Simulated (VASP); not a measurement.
# Mg on the Ga site in a supercell of GaN, part 5 of 7

How easily does Mg on the Ga site form in GaN? The host is relaxed first, then a supercell is run with and without the defect. The start is a cell from a database of measured crystal structures.

VASP 6.6.1, plane waves and PAW; the level of theory is named at each step.

So far. Step 5 (Reference Mg): The run ended after 8 ionic steps, 0.012 eV below its first step, once forces and stress met EDIFFG = -0.02. Step 5 (Reference Mg): Energy at zero smearing: -3.44233 eV.

The database entry behind the starting cell differs from later determinations by our own check (about 0.3 % short, ideal inner coordinate), so it need not match the best structure at ambient conditions.

### Step 6. Reference Ga

This step: PBEsol; plane waves and PAW (Ga) (VASP 6.6.1).

System of this step: Ga. Symmetry: Cmce, No. 64, orthorhombic system. The conventional cell has a = 4.432 Å, b = 7.598 Å, c = 4.556 Å, α = 90.00°, β = 90.00°, γ = 90.00°. Nearest to Ga lie 7 Ga at 2.49 to 2.75 Å.

The reference for Ga is its crystal, relaxed at the cutoff of the large cell.

The input, INCAR:

```
SYSTEM = Ga
PREC = Normal
ENCUT = 400
EDIFF = 1E-05
NELM = 120
ISMEAR = 1
SIGMA = 0.1
LREAL = Auto
ALGO = Fast
GGA = PS
NBANDS = 12
LORBIT = 11
LWAVE = .FALSE.
LCHARG = .FALSE.
KPAR = 16
LASPH = .TRUE.
IBRION = 2
NSW = 25
ISIF = 3
EDIFFG = -0.02
POTIM = 0.4
```

The input, POSCAR:

```
Ga
1.0
    2.2160233304     -3.7989918401      0.0000000000
    2.2160233304      3.7989918401      0.0000000000
    0.0000000000      0.0000000000      4.5555035300
Ga
4
Direct
    0.6556957200      0.3443042800      0.4154013900
    0.8443042800      0.1556957200      0.9154013900
    0.3443042800      0.6556957200      0.5845986100
    0.1556957200      0.8443042800      0.0845986100
```

The input, KPOINTS:

```
Automatic mesh
0
Gamma
7 7 6
0 0 0
```

The projector-augmented-wave data sets are Ga (PBE family, release 64).

Started as:

```console
> mpirun -np 16 vasp_std
```

What it wrote:

```text
[banner, memory and clock lines left out]
running   16 mpi-ranks, on    1 nodes
 distrk:  each k-point on    1 cores,   16 groups
 distr:  one band on    1 cores,    1 groups

 POSCAR found type information on POSCAR Ga
 POSCAR found :  1 types and       4 ions
 [... a notice as in an earlier step ...]

 [... a notice as in an earlier step ...]

 [... a notice as in an earlier step ...]

 LDA part: xc-table for (Slater+PW92), standard interpolation
 POSCAR, INCAR and KPOINTS ok, starting setup
 FFT: planning ... GRIDC
 FFT: planning ... GRID_SOFT
 FFT: planning ... GRID
 WAVECAR not read
 entering main loop
       N       E                     dE             d eps       ncg     rms          rms(c)
DAV:   1     0.184600423368E+02    0.18460E+02   -0.37338E+03  1536   0.641E+02
DAV:   2    -0.122592862704E+02   -0.30719E+02   -0.29607E+02  1932   0.944E+01
DAV:   3    -0.135104531214E+02   -0.12512E+01   -0.12375E+01  2040   0.195E+01
DAV:   4    -0.135180938350E+02   -0.76407E-02   -0.76339E-02  1772   0.142E+00
DAV:   5    -0.135181199669E+02   -0.26132E-04   -0.26131E-04  1968   0.781E-02    0.521E+00
RMM:   6    -0.134208219001E+02    0.97298E-01   -0.97404E-03  1536   0.927E-01    0.303E+00
RMM:   7    -0.133570434734E+02    0.63778E-01   -0.28786E-02  1536   0.150E+00    0.238E-01
RMM:   8    -0.133571295137E+02   -0.86040E-04   -0.11658E-03  1536   0.277E-01    0.360E-02
RMM:   9    -0.133571341945E+02   -0.46809E-05   -0.80256E-05  1514   0.584E-02
   1 F= -.13357134E+02 E0= -.13357051E+02  d E =-.133571E+02
 curvature:   0.00 expect dE= 0.000E+00 dE for cont linesearch  0.000E+00
 trial: gam= 0.00000 g(F)=  0.188E-03 g(S)=  0.835E-03 ort = 0.000E+00 (trialstep = 0.100E+01)
 search vector abs. value=  0.102E-02
 bond charge predicted
       N       E                     dE             d eps       ncg     rms          rms(c)
DAV:   1    -0.133578034008E+02   -0.67389E-03   -0.56750E-03  1932   0.400E-01    0.709E-02
RMM:   2    -0.133576974305E+02    0.10597E-03   -0.13075E-04  1535   0.772E-02    0.386E-02
RMM:   3    -0.133576367815E+02    0.60649E-04   -0.69584E-05  1536   0.472E-02    0.689E-03
RMM:   4    -0.133576366655E+02    0.11604E-06   -0.43132E-06   945   0.131E-02
   2 F= -.13357637E+02 E0= -.13357521E+02  d E =-.502471E-03
 trial-energy change:   -0.000502  1 .order   -0.000557   -0.001024   -0.000090
 step:   1.1631(harm=  1.0967)  dis= 0.00151  next Energy=   -13.357644 (dE=-0.510E-03)
 bond charge predicted
       N       E                     dE             d eps       ncg     rms          rms(c)
DAV:   1    -0.133576424563E+02   -0.56748E-05   -0.14594E-04  1916   0.653E-02    0.112E-02
RMM:   2    -0.133576389731E+02    0.34831E-05   -0.35620E-06   796   0.126E-02
   3 F= -.13357639E+02 E0= -.13357520E+02  d E =-.504779E-03
 curvature:  -0.29 expect dE=-0.466E-04 dE for cont linesearch -0.497E-07
 trial: gam= 0.16994 g(F)=  0.590E-04 g(S)=  0.102E-03 ort =-0.132E-04 (trialstep = 0.103E+01)
 search vector abs. value=  0.186E-03
 reached required accuracy - stopping structural energy minimisation
```

It took 5.2 s on 16 MPI ranks of AMD EPYC 9R45, shared host; peak memory 2.3 GiB.

OUTCAR, selected parts (step 6):

```text
   k-points           NKPTS =     64   k-points in BZ     NKDIM =     64   number of bands    NBANDS=     12

   ENCUT  =  400.0 eV  29.40 Ry    5.42 a.u.   7.17  7.17  7.43*2*pi/ulx,y,z

   NELECT =      12.0000    total number of electrons

 E-fermi :   2.3360

 k-point     1 :       0.0000    0.0000    0.0000
  band No.  band energies     occupation
    ...
      2      -2.0862      2.00000
      3      -1.6734      2.00000
      4       0.6042      2.00000
      5       0.8249      2.00000
      6       1.5235      2.00000
      7       3.2598     -0.00000
      8       3.2866     -0.00000
      9       3.4073     -0.00000
     10       7.5261      0.00000
     11       7.6839      0.00000
    ...

  Total       -0.0739977      0.0358188     -0.0615058      0.0000000      0.0000000      0.0000000
  in kB       -1.5371675      0.7440716     -1.2776714      0.0000000      0.0000000      0.0000000
  external PRESSURE =      -0.6902558 kB  Pullay stress =       0.0000000 kB

 POSITION                                       TOTAL-FORCE (eV/Angst)
 -----------------------------------------------------------------------------------
      2.22040     -1.18426      1.89504         0.000000      0.019525      0.000944
      2.22040     -2.62371      4.17550         0.000000     -0.019525      0.000944
      2.22040      1.18426      2.66587         0.000000     -0.019525     -0.000944
      2.22040      2.62371      0.38542         0.000000      0.019525     -0.000944
 -----------------------------------------------------------------------------------
    total drift:                               -0.000000     -0.000000      0.000000

  FREE ENERGIE OF THE ION-ELECTRON SYSTEM (eV)
  ---------------------------------------------------
  free  energy   TOTEN  =       -13.3576389731 eV

  energy  without entropy=      -13.3572809681  energy(sigma->0) =      -13.35751964

[... 1 part as in an earlier step ...]

[... 15 further parts left out ...]
```

CONTCAR:

```
Ga
   1.00000000000000
     2.2204033708334499   -3.8079686163743949    0.0000000000000000
     2.2204033708334499    3.8079686163743949   -0.0000000000000000
     0.0000000000000000    0.0000000000000000    4.5609174042364451
  Ga
     4
Direct
     0.6554974320780785    0.3445025679219215    0.4154959771035865
     0.8445025679219215    0.1554974320780785    0.9154959771035864
     0.3445025679219215    0.6554974320780785    0.5845040228964136
     0.1554974320780785    0.8445025679219215    0.0845040228964135
```

The run keeps the 8 symmetry operations of its start, so it cannot find a distortion of lower symmetry.

Step by step:

```csv
step,energy less that of the first step (eV),largest force (eV/Å),pressure (GPa),volume (Å³)
1,0.0000,0.0349,0.34,76.70
2,-0.0005,0.0213,-0.03,77.07
3,-0.0005,0.0195,-0.07,77.13
```

```csv
"conventional cell, symmetrised",before,after,change
a (Å),4.432,4.441,+0.2 %
b (Å),7.598,7.616,+0.2 %
c (Å),4.556,4.561,+0.1 %
volume (Å³/atom),19.18,19.28,+0.6 %
```

The relaxed structure:

```cif
data_structure
_symmetry_space_group_name_H-M 'P 1'
_symmetry_Int_Tables_number 1
_cell_length_a 4.4080
_cell_length_b 4.4080
_cell_length_c 4.5609
_cell_angle_alpha 90.000
_cell_angle_beta 90.000
_cell_angle_gamma 119.508
_cell_volume 77.13
loop_
_atom_site_label
_atom_site_type_symbol
_atom_site_fract_x
_atom_site_fract_y
_atom_site_fract_z
_atom_site_occupancy
Ga1 Ga 0.65550 0.34450 0.41550 1
Ga2 Ga 0.84450 0.15550 0.91550 1
Ga3 Ga 0.34450 0.65550 0.58450 1
Ga4 Ga 0.15550 0.84450 0.08450 1
```

This step gave:

```yaml
electronic_cycles: 15
electrons: 12
free_energy_toten: -13.36 eV
energy_at_zero_smearing: -13.36 eV
fermi_energy: 2.336 eV
```

The run ended after 3 ionic steps, 0.001 eV below its first step, once forces and stress met EDIFFG = -0.02.

Energy at zero smearing: -13.35752 eV.

### Step 7. Relaxing the atoms

This step: PBEsol; plane waves and PAW (N) (VASP 6.6.1).

System of this step: N2. The cell holds 2 atoms: 2 N. Its edges and angles: a = 11.000 Å, b = 11.500 Å, c = 14.000 Å, α = 90.0°, β = 90.0°, γ = 90.0°. Vacuum lies along a, b and c.

N is not exchanged here; its energy serves the host's formation enthalpy.

The input, INCAR:

```
SYSTEM = N
PREC = Normal
ENCUT = 400
EDIFF = 1E-05
NELM = 120
ISMEAR = 0
SIGMA = 0.01
LREAL = Auto
ALGO = Fast
GGA = PS
NBANDS = 11
LORBIT = 11
LWAVE = .FALSE.
LCHARG = .FALSE.
NCORE = 4
LASPH = .TRUE.
IBRION = 2
NSW = 20
ISIF = 2
EDIFFG = -0.03
POTIM = 0.4
MAXMIX = 40
ISYM = 0
```

The input, POSCAR:

```
N
1.0
   11.0000000000      0.0000000000      0.0000000000
    0.0000000000     11.5000000000      0.0000000000
    0.0000000000      0.0000000000     14.0000000000
N
2
Direct
    0.5000000000      0.5000000000      0.4607142900
    0.5000000000      0.5000000000      0.5392857100
```

The input, KPOINTS:

```
Automatic mesh
0
Gamma
1 1 1
0 0 0
```

The projector-augmented-wave data sets are N (PBE family, release 64).

Started as:

```console
> mpirun -np 16 vasp_gam
```

What it wrote:

```text
[banner, memory and clock lines left out]
running   16 mpi-ranks, on    1 nodes
 distrk:  each k-point on   16 cores,    1 groups
 distr:  one band on    4 cores,    4 groups

 POSCAR found type information on POSCAR N
 POSCAR found :  1 types and       2 ions
 [... a notice as in an earlier step ...]

 [... a notice as in an earlier step ...]

 LDA part: xc-table for (Slater+PW92), standard interpolation
|                                                                             |
|           W    W    AA    RRRRR   N    N  II  N    N   GGGG   !!!           |
|           W    W   A  A   R    R  NN   N  II  NN   N  G    G  !!!           |
|           W    W  A    A  R    R  N N  N  II  N N  N  G       !!!           |
|           W WW W  AAAAAA  RRRRR   N  N N  II  N  N N  G  GGG   !            |
|           WW  WW  A    A  R   R   N   NN  II  N   NN  G    G                |
|           W    W  A    A  R    R  N    N  II  N    N   GGGG   !!!           |
|                                                                             |
|     The number of bands has been changed from the values supplied in        |
|     The orbitals not found in the WAVECAR file will be initialized with     |
|     random numbers, which is usually adequate. For correlated               |
|     calculations, however, you should redo the groundstate calculation.     |
|     I found NBANDS = 11. Now, NBANDS = 12.                                  |
|                                                                             |

 POSCAR, INCAR and KPOINTS ok, starting setup
 FFT: planning ... GRIDC
 FFT: planning ... GRID_SOFT
 FFT: planning ... GRID
 WAVECAR not read
 entering main loop
       N       E                     dE             d eps       ncg     rms          rms(c)
DAV:   1     0.990914346202E+02    0.99091E+02   -0.21238E+03    32   0.358E+02
DAV:   2     0.148044128660E+02   -0.84287E+02   -0.83731E+02    44   0.683E+01
DAV:   3    -0.154234236280E+02   -0.30228E+02   -0.30153E+02    32   0.714E+01
DAV:   4    -0.178556664920E+02   -0.24322E+01   -0.24316E+01    44   0.260E+01
DAV:   5    -0.178582439978E+02   -0.25775E-02   -0.25773E-02    24   0.691E-01    0.803E+00
RMM:   6    -0.171750499728E+02    0.68319E+00   -0.79935E-01    24   0.535E+00    0.459E+00
RMM:   7    -0.170198086747E+02    0.15524E+00   -0.10751E+00    24   0.602E+00    0.112E+00
RMM:   8    -0.170140584244E+02    0.57503E-02   -0.17549E-01    24   0.280E+00    0.411E-01
RMM:   9    -0.170090793292E+02    0.49791E-02   -0.18784E-02    24   0.970E-01    0.592E-02
RMM:  10    -0.170107668073E+02   -0.16875E-02   -0.68576E-03    24   0.467E-01    0.106E-01
RMM:  11    -0.170115297056E+02   -0.76290E-03   -0.10979E-03    24   0.232E-01    0.180E-02
RMM:  12    -0.170118049183E+02   -0.27521E-03   -0.17593E-04    24   0.816E-02    0.159E-02
RMM:  13    -0.170127718164E+02   -0.96690E-03   -0.14106E-04    23   0.568E-02    0.101E-02
RMM:  14    -0.170129684700E+02   -0.19665E-03   -0.91826E-05    23   0.343E-02    0.528E-03
RMM:  15    -0.170133079677E+02   -0.33950E-03   -0.76460E-05    23   0.405E-02    0.143E-02
RMM:  16    -0.170133274710E+02   -0.19503E-04   -0.23225E-05    20   0.265E-02    0.379E-03
RMM:  17    -0.170133759447E+02   -0.48474E-04   -0.11385E-05    19   0.181E-02    0.416E-03
RMM:  18    -0.170133867171E+02   -0.10772E-04   -0.12274E-06    19   0.663E-03    0.425E-03
RMM:  19    -0.170133915261E+02   -0.48089E-05   -0.11059E-06    19   0.612E-03
   1 F= -.17013392E+02 E0= -.17013392E+02  d E =-.170134E+02
 curvature:   0.00 expect dE= 0.000E+00 dE for cont linesearch  0.000E+00
 trial: gam= 0.00000 g(F)=  0.502E+00 g(S)=  0.000E+00 ort = 0.000E+00 (trialstep = 0.100E+01)
 search vector abs. value=  0.502E+00
 bond charge predicted
       N       E                     dE             d eps       ncg     rms          rms(c)
DAV:   1    -0.156341119353E+02    0.13793E+01   -0.99394E+01    24   0.734E+01    0.399E+00
RMM:   2    -0.155434805113E+02    0.90631E-01   -0.58462E-01    24   0.601E+00    0.291E+00
RMM:   3    -0.153882988466E+02    0.15518E+00   -0.39045E-01    24   0.419E+00    0.106E+00
RMM:   4    -0.154136130928E+02   -0.25314E-01   -0.24845E-01    24   0.281E+00    0.185E-01
RMM:   5    -0.154180165919E+02   -0.44035E-02   -0.18911E-02    24   0.939E-01    0.738E-02
RMM:   6    -0.154202326166E+02   -0.22160E-02   -0.81161E-03    24   0.458E-01    0.123E-01
RMM:   7    -0.154202533258E+02   -0.20709E-04   -0.80066E-04    24   0.171E-01    0.881E-02
RMM:   8    -0.154201201342E+02    0.13319E-03   -0.74010E-04    24   0.153E-01    0.207E-02
RMM:   9    -0.154202227476E+02   -0.10261E-03   -0.68718E-05    23   0.511E-02    0.259E-02
RMM:  10    -0.154203286619E+02   -0.10591E-03   -0.23362E-04    24   0.793E-02    0.162E-02
RMM:  11    -0.154203366943E+02   -0.80324E-05   -0.53787E-05    24   0.442E-02
   2 F= -.15420337E+02 E0= -.15420337E+02  d E =0.159305E+01
[...]
3 F= -.17032854E+02 E0= -.17032854E+02  d E =-.194630E-01
 curvature:  -0.08 expect dE=-0.247E-03 dE for cont linesearch -0.247E-03
 ZBRENT: interpolating
 opt :   0.0803  next Energy=   -17.032985 (dE=-0.196E-01)
 bond charge predicted
       N       E                     dE             d eps       ncg     rms          rms(c)
DAV:   1    -0.170330170122E+02   -0.16985E-03   -0.45426E-03    32   0.504E-01    0.299E-02
RMM:   2    -0.170330018981E+02    0.15114E-04   -0.46504E-05    24   0.437E-02    0.154E-02
RMM:   3    -0.170330020042E+02   -0.10611E-06   -0.75407E-06    19   0.178E-02
   4 F= -.17033002E+02 E0= -.17033002E+02  d E =-.196105E-01
 curvature:  -0.04 expect dE=-0.202E-05 dE for cont linesearch -0.202E-05
 trial: gam= 0.00000 g(F)=  0.502E-04 g(S)=  0.000E+00 ort =-0.502E-02 (trialstep = 0.816E+00)
 search vector abs. value=  0.502E-04
 reached required accuracy - stopping structural energy minimisation
```

It took 5.2 s on 16 MPI ranks; peak memory 2.3 GiB; 50 s of CPU time.

OUTCAR, selected parts (step 7):

```text
   k-points           NKPTS =      1   k-points in BZ     NKDIM =      1   number of bands    NBANDS=     12

   ENCUT  =  400.0 eV  29.40 Ry    5.42 a.u.  17.94 18.75 22.83*2*pi/ulx,y,z

   NELECT =      10.0000    total number of electrons

 E-fermi :  -9.9977

 k-point     1 :       0.0000    0.0000    0.0000
  band No.  band energies     occupation
      1     -28.0507      2.00000
      2     -13.4138      2.00000
      3     -11.4722      2.00000
      4     -11.4710      2.00000
      5     -10.0659      2.00000
      6      -2.0715      0.00000
      7      -2.0704      0.00000
      8      -0.1583      0.00000
      9       0.6052      0.00000
     10       0.6168      0.00000
    ...

  Total       -1.0388310     -0.9992810     -1.2601538     -0.0000000     -0.0000092      0.0000060
  in kB       -0.9398032     -0.9040233     -1.1400282     -0.0000000     -0.0000083      0.0000055
  external PRESSURE =      -0.9946183 kB  Pullay stress =       0.0000000 kB

 POSITION                                       TOTAL-FORCE (eV/Angst)
 -----------------------------------------------------------------------------------
      5.50000      5.75000      6.44209         0.000002     -0.000003      0.025513
      5.50000      5.75000      7.55791        -0.000002      0.000003     -0.025513
 -----------------------------------------------------------------------------------
    total drift:                               -0.000014      0.000003      0.000038

  FREE ENERGIE OF THE ION-ELECTRON SYSTEM (eV)
  ---------------------------------------------------
  free  energy   TOTEN  =       -17.0330020042 eV

  energy  without entropy=      -17.0330020042  energy(sigma->0) =      -17.03300200

[... 2 parts as in an earlier step ...]

[... 6 further parts left out ...]
```

CONTCAR:

```
N
   1.00000000000000
    11.0000000000000000    0.0000000000000000    0.0000000000000000
     0.0000000000000000   11.5000000000000000    0.0000000000000000
     0.0000000000000000    0.0000000000000000   14.0000000000000000
  N
     2
Direct
     0.5000000000492839    0.5000000000015531    0.4601495530444328
     0.4999999999507161    0.4999999999984470    0.5398504469555672
```

Relaxation path:

```csv
step,energy less that of the first step (eV),largest force (eV/Å)
1,0.0000,2.5498
2,1.5931,14.0899
3,-0.0195,0.2050
4,-0.0196,0.0255
```

The relaxed structure:

```cif
data_structure
_symmetry_space_group_name_H-M 'P 1'
_symmetry_Int_Tables_number 1
_cell_length_a 11.0000
_cell_length_b 11.5000
_cell_length_c 14.0000
_cell_angle_alpha 90.000
_cell_angle_beta 90.000
_cell_angle_gamma 90.000
_cell_volume 1771.00
loop_
_atom_site_label
_atom_site_type_symbol
_atom_site_fract_x
_atom_site_fract_y
_atom_site_fract_z
_atom_site_occupancy
N1 N 0.50000 0.50000 0.46015 1
N2 N 0.50000 0.50000 0.53985 1
```

Numbers from this step:

* electronic cycles: 43
* electrons: 10
* free energy (TOTEN): -17.03 eV
* gap between the highest filled and lowest empty level: 7.994 eV

The run ended after 4 ionic steps, 0.020 eV below its first step, once the forces on the free atoms met EDIFFG = -0.03.

Energy at zero smearing: -17.03300 eV.

(Continued in part 6 of 7.)

[Lines on the potential files, build, host, timing and source positions are cut from VASP's logs without a mark.]

[Logs are printed without paths, hosts, clocks, repeated set-up lines and the standing remarks that a program may print on its own settings, such as how far it seeks lower states.]

[Hosts, paths, dates, database ids (printed as entryN), source tags and the programs' standing remarks are cut or masked in the printed files.]

[In band tables of VASP the shares of atoms and orbitals are scaled to a sum of 1 inside the atoms' spheres.]

[Runs that stopped without an error message from VASP are left out.]
